# Yttrium metal: a bond length that LDA makes 3.6 % too short

Yttrium foil is a standard for X-ray absorption. A fit to its known structure gives the amplitude factor with which neighbours are then counted in an unknown yttrium compound, and the distance from the same fit shows whether the right shell was fitted. LDA puts this distance 0.128 Å below the measured one, while PBE and r2SCAN come within 0.4 %. The fault could lie in the measurement, the settings, the static model or the functional.

The measured value comes from "Local Environment of Sc and Y Dopant Ions in Aluminum Nitride Thin Films" (2024, doi:10.1021/acsaelm.3c01390), where the foil calibrates the fit of a doped film.

| quantity, as the paper describes it | measured | unit | conditions | method | source |
| --- | --- | --- | --- | --- | --- |
| bond length: Y-Y first shell distance | 3.61 ± 0.01 | Å | – | Y K-edge EXAFS | this paper |

In hexagonal close-packed yttrium each atom has six neighbours within its layer and six slightly nearer ones in the layers above and below. The fit used a single path with twelve neighbours, so it returns their mean. Its data range, 2 to 12 Å⁻¹, separates distances only if they differ by roughly 0.16 Å.

A database cell, with $a$ = 3.647 and $c$ = 5.731 Å, offers a check. Its conditions are not stated, but it matches the usual room-temperature values, recalled as 3.65 and 5.73 Å. Its two distances, 3.56 and 3.65 Å, average to about 3.60 Å, which agrees with the foil within the stated error. The fitted spread is large, 0.014 ± 0.002 Å², and a fit that treats such a spread as symmetric tends to return too short a distance, by perhaps 0.01 Å. That would make LDA's miss slightly worse, so the experiment does not explain it.

The levels were chosen to bracket the answer. LDA usually binds too strongly and PBE corrects this, sometimes too far. PBEsol and AM05 are built for solids and should fall between them. D3(BJ) adds pairwise dispersion to PBE, and r2SCAN is a more elaborate functional expected to cost more. An RPBE relaxation was also planned but did not finish in time.

| quantity | level | computed | measured | computed − measured |
| --- | --- | --- | --- | --- |
| mean Y–Y distance, 12 nearest (Å) | PBE, coarse k mesh, 300 eV | 3.594 | 3.61 ± 0.01 | −0.016 (−0.4 %) |
|  | LDA | 3.482 |  | −0.128 (−3.6 %) |
|  | PBE | 3.596 |  | −0.014 (−0.4 %) |
|  | PBE+D3(BJ) | 3.545 |  | −0.065 (−1.8 %) |
|  | PBEsol | 3.538 |  | −0.072 (−2.0 %) |
|  | r2SCAN | 3.622 |  | +0.012 (+0.3 %) |
|  | AM05 | 3.552 |  | −0.058 (−1.6 %) |

Settings come next. All calculations used VASP 6.6.1, and one PBE series was deliberately coarse. In its first relaxation, `ISIF = 3` frees both cell and atoms, `ENCUT` and the k mesh set the precision, and the final lattice vectors and positions give the distances.

Input:

```
=== INCAR ===
  PREC = Accurate
  ENCUT = 300
  EDIFF = 1E-6
  ISMEAR = 1
  SIGMA = 0.1
  LREAL = F
  LASPH = T
  NELM = 80
  ALGO = Normal
  ISIF = 3
  LWAVE = F
  LCHARG = F
  GGA = PE
  IBRION = 2
  NSW = 90
  EDIFFG = -0.01
=== KPOINTS ===
regular mesh
0
Gamma
  6 6 4
=== POSCAR ===
Y
1.0
    3.6474000000      0.0000000000      0.0000000000
   -1.8237000000      3.1587410578      0.0000000000
    0.0000000000      0.0000000000      5.7306000000
Y
2
Direct
    0.3333333333      0.6666666667      0.2500000000
    0.6666666667      0.3333333333      0.7500000000
=== PAW datasets ===
Y_sv (PBE set)
```

Launched with:

```
mpirun -np 1 vasp_std > vasp.out
```

Printed output ([...] marks what is left out):

```
--- OSZICAR ---
   1 F= -.12872759E+02 E0= -.12873110E+02  d E =-.128728E+02
   2 F= -.12876837E+02 E0= -.12877595E+02  d E =-.407738E-02
   3 F= -.12877099E+02 E0= -.12877922E+02  d E =-.434030E-02
   4 F= -.12877106E+02 E0= -.12877937E+02  d E =-.434653E-02
   5 F= -.12877430E+02 E0= -.12878360E+02  d E =-.323967E-03
--- OUTCAR ---
The static configuration has the point symmetry D_3d.
 Subroutine INISYM returns: Found 24 space group operations
 Found     21 irreducible k-points:
   k-points           NKPTS =     21   k-points in BZ     NKDIM =     21   number of bands    NBANDS=     15
[...]
  in kB       -0.3938381     -0.3938381      0.1436254      0.0000000      0.0000000      0.0000000
  external PRESSURE =      -0.2146836 kB  Pullay stress =       0.0000000 kB
[...]
 VOLUME and BASIS-vectors are now :
  energy-cutoff  :      300.00
  volume of cell :       65.57
      direct lattice vectors                 reciprocal lattice vectors
     3.666260299  0.000000000 -0.000000000     0.272757502  0.157476617  0.000000000
    -1.833130149  3.175074556 -0.000000000     0.000000000  0.314953234  0.000000000
    -0.000000000  0.000000000  5.633100953     0.000000000  0.000000000  0.177522116
[...]
 POSITION                                       TOTAL-FORCE (eV/Angst)
     -0.00000      2.11672      1.40828         0.000000      0.000000      0.000000
      1.83313      1.05836      4.22483        -0.000000     -0.000000      0.000000
[...]
  FREE ENERGIE OF THE ION-ELECTRON SYSTEM (eV)
  free  energy   TOTEN  =       -12.8774296339 eV
  energy  without entropy=      -12.8802209677  energy(sigma->0) =      -12.87836008
[...]
 reached required accuracy - stopping structural energy minimisation
[...]
```

The run used 36 s of wall time (35 s of CPU time) on 1 MPI rank of Intel Xeon Platinum 8559C (Emerald Rapids), shared host; peak memory 0.16 GiB.

Doubling the cutoff and refining the mesh moves the PBE mean by only 0.002 Å, but this stability is partly cancellation. The coarse run above ends at $c$ = 5.633 Å, against 5.677 Å with the fine settings, while $a$ shrinks from 3.665 to 3.654 Å on refinement. The mean distance is therefore a lenient test of the mesh, though nothing here approaches a tenth of an ångström.

The LDA run has the fine settings and its own dataset. The lines to read are the first and last energies, the lattice vectors and the message that the required accuracy was reached.

The input, as changes against the previous one (- removed, + added):

```diff
-INCAR: ENCUT = 300
-INCAR: GGA = PE
+INCAR: ENCUT = 600
-KPOINTS: Gamma 6 6 4
+KPOINTS: Gamma 12 12 7
-PAW: Y_sv (PBE set)
+PAW: Y_sv (LDA set)
```

Run as:

```
mpirun -np 1 vasp_std > vasp.out
```

Printed output ([...] marks what is left out):

```
--- OSZICAR ---
   1 F= -.13804706E+02 E0= -.13803961E+02  d E =-.138047E+02
   2 F= -.13884718E+02 E0= -.13884399E+02  d E =-.800117E-01
   3 F= -.13886743E+02 E0= -.13886300E+02  d E =-.820367E-01
[...]
   6 F= -.13886774E+02 E0= -.13886384E+02  d E =-.637404E-04
   7 F= -.13886796E+02 E0= -.13886416E+02  d E =-.217389E-04
   8 F= -.13886799E+02 E0= -.13886416E+02  d E =-.252489E-04
--- OUTCAR ---
The static configuration has the point symmetry D_3d.
 Subroutine INISYM returns: Found 24 space group operations
 Found     76 irreducible k-points:
   k-points           NKPTS =     76   k-points in BZ     NKDIM =     76   number of bands    NBANDS=     15
[...]
  in kB       -0.2273088     -0.2273088     -0.1389821      0.0000000      0.0000000      0.0000000
  external PRESSURE =      -0.1978666 kB  Pullay stress =       0.0000000 kB
[...]
 VOLUME and BASIS-vectors are now :
  energy-cutoff  :      600.00
  volume of cell :       59.64
      direct lattice vectors                 reciprocal lattice vectors
     3.529410845 -0.000000000  0.000000000     0.283333407  0.163582619 -0.000000000
    -1.764705422  3.056559452 -0.000000000     0.000000000  0.327165238 -0.000000000
     0.000000000  0.000000000  5.528322516    -0.000000000  0.000000000  0.180886697
[...]
 POSITION                                       TOTAL-FORCE (eV/Angst)
     -0.00000      2.03771      1.38208        -0.000000     -0.000000      0.000000
      1.76471      1.01885      4.14624         0.000000      0.000000      0.000000
[...]
  FREE ENERGIE OF THE ION-ELECTRON SYSTEM (eV)
  free  energy   TOTEN  =       -13.8867990329 eV
  energy  without entropy=      -13.8856504704  energy(sigma->0) =      -13.88641618
[...]
 reached required accuracy - stopping structural energy minimisation
[...]
```

It took 4.2 min of wall time (4.2 min of CPU time) on 1 MPI rank of Intel Xeon Platinum 8488C (Sapphire Rapids), shared host; peak memory 0.24 GiB.

The second relaxation, started from this cell, leaves a pressure of only −0.01 GPa, so LDA's short distance is not an unfinished relaxation. It is a larger error than the one or two per cent usual for LDA, which raises the suspicion of a faulty dataset. PBEsol and AM05, run with the PBE dataset, also fall short, which makes LDA's overbinding the likelier cause without excluding a contribution from the dataset.

The static model has no zero-point motion or temperature. Together these typically lengthen a lattice by 0.1 to 0.5 % at room temperature, here roughly 0.004 to 0.018 Å. That removes a small part of LDA's error and leaves PBEsol, AM05 and PBE+D3(BJ) at least 1 % short; these three lie too close together to be ranked. Spin-orbit coupling is also absent, but should matter little for the size of a 4d metal.

The dispersion term alone shortens the PBE distance by 0.051 Å. A plausible reason is that conduction electrons screen the attraction which the pairwise formula adds in full.

For PBE the thermal allowance closes the gap to within the experimental error. For r2SCAN it widens a small excess. The possible fit bias of about 0.01 Å would blur this difference, but the cell volume points the same way: r2SCAN is 1.6 % above the database cell, where a static calculation should lie below it. The evidence favours PBE for this one metal, but only by a margin of hundredths of an ångström, and r2SCAN was run with a dataset made for PBE, which may account for part of so small a difference. On the same processor type, r2SCAN took about 16 minutes of CPU time, against about 4 for AM05 or PBE+D3(BJ).

PBE's success is nevertheless incomplete. Against the ratio $c/a$ of the database cell, PBE comes out roughly 1.1 % too low, r2SCAN roughly 1.5 %, LDA roughly 0.3 % and the other three fine-mesh levels roughly 0.9 %. All are too flat, and since the coarse settings lower the ratio further, a still denser mesh with another smearing would show how much of this is numerical.

The LDA energies suggest why yttrium is so sensitive to the functional. Between the database cell and LDA's own minimum the volume falls by 9.7 %, yet the energy of the two atoms falls by only 0.08 eV. In so shallow a well a slight excess of binding becomes a visible error in length. The foil's mean distance records that error in size, but hardly registers the flattening of the cell, because the two sets of neighbours shift in opposite directions.
